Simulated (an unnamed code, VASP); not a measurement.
# Cross-check of Li27HF26 (H_F) between VASP and the unnamed code, part 2 of 2

Wanted: the spread between two codes on one cell, functional and k mesh. Of the first pair: The structure shown is the start of the unnamed-code relaxation below; VASP solves that cell, so the two are compared at the walk's first step.

VASP 6.6.1 and the unnamed code.

So far. Step 3 (VASP: single point, HSE06, start cell, pair 1): The run ends at a pressure of -2.33 GPa, with forces up to 0.082 eV/Å.

## (6) VASP: single point, HSE06, relaxed atoms in a fixed cell, pair 2

Level of this step: HSE06, spin-polarised from a ferromagnetic start; plane waves and PAW (Li_sv, F, H) (VASP).

The same cell, functional and mesh now go to VASP, with its own data sets.

The run reads the wave functions of an earlier VASP run, which isn't shown here.

Input file INCAR:

```
SYSTEM = Li27HF26
PREC = Accurate
ENCUT = 650
EDIFF = 1E-06
NELM = 100
ISMEAR = 0
SIGMA = 0.01
LREAL = Auto
ALGO = Normal
LHFCALC = .TRUE.
AEXX = 0.25
GGA = PE
HFSCREEN = 0.208
LASPH = .TRUE.
NELECT = 263
NBANDS = 169
ISPIN = 2
MAGMOM = 0 0 0 0 -0 0 0 0 -0 0 -0 0 -0 -0 0 0 0 0 0 0 -0 0 0 0 -0 0 -0 0 0 0 0 0.01 0.01 0 0.01 0 0 0.01 0.01 0.01 0.01 0.01 0.01 0 0 0.01 0 0.01 0.01 0 0 0 0 0.72
PRECFOCK = Fast
LORBIT = 11
LWAVE = .FALSE.
LCHARG = .FALSE.
ISIF = 2
NUPDOWN = 1
```

Input file POSCAR:

```
Li27HF26
1.0
    0.0000000000      6.0098815500      6.0098815500
    6.0098815500      0.0000000000      6.0098815500
    6.0098815500      6.0098815500      0.0000000000
Li F H
27 26 1
Direct
    0.9995995984      0.0000062010      0.0009328656
    0.9995866969      0.0000302298      0.3339877093
    0.9996114731      0.9999902909      0.6679095957
    0.9995962020      0.3330385097      0.0009481325
    0.0002361879      0.3331332894      0.3340594843
    0.9996158829      0.3330224061      0.6679221523
    0.9995955504      0.6669555311      0.0009433403
    0.9996057535      0.6670100698      0.3339427484
    0.9989670413      0.6668812909      0.6678256923
    0.3326261976      0.0000148470      0.0009394747
    0.3327241352      0.0006450837      0.3340466351
    0.3326416916      0.0000113208      0.6678977378
    0.3327355773      0.3331369983      0.0015407781
    0.3327097083      0.3331277215      0.3340410243
    0.3150838139      0.3155017907      0.6854359348
    0.3326296691      0.6669841692      0.0009407566
    0.3150695249      0.6845158591      0.3164384726
    0.3151053582      0.6845314135      0.6854550818
    0.6665577583      0.0000023340      0.0009328564
    0.6665679298      0.0000282409      0.3339551598
    0.6664823847      0.9993792402      0.6678102106
    0.6665797531      0.3330354717      0.0009138001
    0.6840954107      0.3155100394      0.3164043111
    0.6841408833      0.3155078659      0.6854248134
    0.6664643420      0.6668962359      0.0003267590
    0.6841238500      0.6845265859      0.3164550274
    0.6664944281      0.6668979011      0.6678294296
    0.1658953231      0.1663021961      0.1672217537
    0.1658793645      0.1663147610      0.5020846557
    0.1638756982      0.1642786210      0.8366721922
    0.1658845823      0.5011692903      0.1672287451
    0.1724217823      0.5000101000      0.5009454222
    0.1724141262      0.5000127958      0.8281293306
    0.1638719215      0.8357457979      0.1652031918
    0.1724167043      0.8272041762      0.5009355165
    0.1638683080      0.8357510106      0.8366633656
    0.5007482715      0.1663088407      0.1672216290
    0.4996086039      0.1728210467      0.5009345342
    0.4996089379      0.1728282526      0.8281156318
    0.4996015483      0.5000216914      0.1737610992
    0.4995955032      0.5000151966      0.8281249695
    0.4996052645      0.8272167061      0.1737340303
    0.4995927077      0.8272090084      0.5009328016
    0.4984622152      0.8337213164      0.8346459290
    0.8353371910      0.1642818253      0.1652014495
    0.8268063539      0.1728070743      0.5009212728
    0.8353335376      0.1642851126      0.8366646448
    0.8268004231      0.5000162618      0.1737252410
    0.8267538053      0.5000125794      0.5009255781
    0.8333200434      0.4988580629      0.8346385163
    0.8353327152      0.8357458650      0.1651973379
    0.8333223045      0.8337123387      0.4997823413
    0.8333186098      0.8337277250      0.8346386859
    0.4995884469      0.5000180401      0.5009342192
```

Input file KPOINTS:

```
Automatic mesh
0
Gamma
1 1 1
0 0 0
```

PAW data sets: Li_sv, F and H (PBE family, release 64).

The run is started by

```bash
> export OMP_NUM_THREADS=3
> mpirun -np 1 vasp_gam
```

Log:

```text
[... set-up lines as in an earlier step ...]
 entering main loop
       N       E                     dE             d eps       ncg     rms          rms(c)
DAV:   1    -0.303947933096E+03   -0.30395E+03   -0.44268E+00   742   0.840E+00    0.157E+00
DAV:   2    -0.303984383699E+03   -0.36451E-01   -0.49811E-01   936   0.189E+00    0.967E-01
DAV:   3    -0.303968460730E+03    0.15923E-01   -0.44428E-02   848   0.616E-01    0.625E-01
DAV:   4    -0.303965609518E+03    0.28512E-02   -0.53928E-03   856   0.175E-01    0.412E-01
[...]
DAV:  12    -0.303963466792E+03   -0.23433E-05   -0.16262E-06   592   0.465E-03    0.647E-03
DAV:  13    -0.303963468318E+03   -0.15255E-05   -0.85597E-07   560   0.317E-03    0.406E-03
DAV:  14    -0.303963469184E+03   -0.86674E-06   -0.46001E-07   496   0.236E-03
   1 F= -.30396347E+03 E0= -.30396347E+03  d E =-.620035-158  mag=     1.0000
```

Hardware: 1 × NVIDIA H100 80GB HBM3 (shared with other runs) with 1 MPI rank × 3 threads of AMD EPYC 7R13 (Zen 3), shared host.

Parts of OUTCAR (step 6):

```text
  FREE ENERGIE OF THE ION-ELECTRON SYSTEM (eV)
  ---------------------------------------------------
  free  energy   TOTEN  =      -303.9634691844 eV

  energy  without entropy=     -303.9634691844  energy(sigma->0) =     -303.96346918

 magnetization (x)
# of ion       s       p       d       tot
------------------------------------------
    1        0.000   0.000   0.000   0.000
    2        0.000   0.000   0.000   0.000
    3        0.000   0.000   0.000   0.000
    4        0.000   0.000   0.000   0.000
    5       -0.000  -0.000   0.000  -0.000
    6        0.000   0.000   0.000   0.000
    7        0.000   0.000   0.000   0.000
    8        0.000   0.000   0.000   0.000
    9       -0.000  -0.000   0.000  -0.000
   10        0.000   0.000   0.000   0.000
   11       -0.000  -0.000   0.000  -0.000
   12        0.000   0.000   0.000   0.000
   13       -0.000  -0.000   0.000  -0.000
[...]
--------------------------------------------------
tot          0.390   0.080   0.000   0.470

[... 1 part as in an earlier step ...]
```

The run ends at a pressure of -2.29 GPa, with forces up to 0.028 eV/Å.

## (7) Comparison

What differs besides the data sets and the points named for the pairs above, as far as they apply: site moments are counted in spheres of each program's own size. Total energies have different zeros and are not compared.

Compared:

```
                             quantity  unnamed  VASP  difference
total moment, fixed by the input (μB)    1.00  1.00        0.00
                   moment on H54 (μB)    0.72  0.38       +0.34
```

The largest component of a force difference here is 27 meV/Å. The cell carries a charge of +1 e against a uniform background, so its pressure also hangs on how the neutralising background is counted, and in a defect's cell a gap may be the spacing between its levels. The total moments and the pattern agree; the site moments differ because the programs count them in spheres of different size.

## (8) Summary of results

- r.m.s. force difference (single point, HSE06, start cell, pair 1): 6.4 meV/Å
- difference in moment on H54 (single point, HSE06, relaxed atoms in a fixed cell, pair 2): 0.34 μB
- r.m.s. force difference (single point, HSE06, relaxed atoms in a fixed cell, pair 2): 6.2 meV/Å

In words: The r.m.s. force difference is 6.4 meV/Å (single point, HSE06, start cell, pair 1), within the 12 meV/Å picked in this series as the mark of a large difference. Such differences can come from data sets, numerical settings and the points named under the comparisons, not from the functional's error against experiment.

[Lines on the potential files, build, host, timing and source positions are cut from VASP's logs without a mark.]

[Logs are printed without paths, hosts, clocks, repeated set-up lines and the standing remarks that a program may print on its own settings, such as how far it seeks lower states.]

[Hosts, paths, dates, database ids (printed as entryN), source tags and the programs' standing remarks are cut or masked in the printed files.]

[VASP runs that did not converge can be left out without a line of their own.]
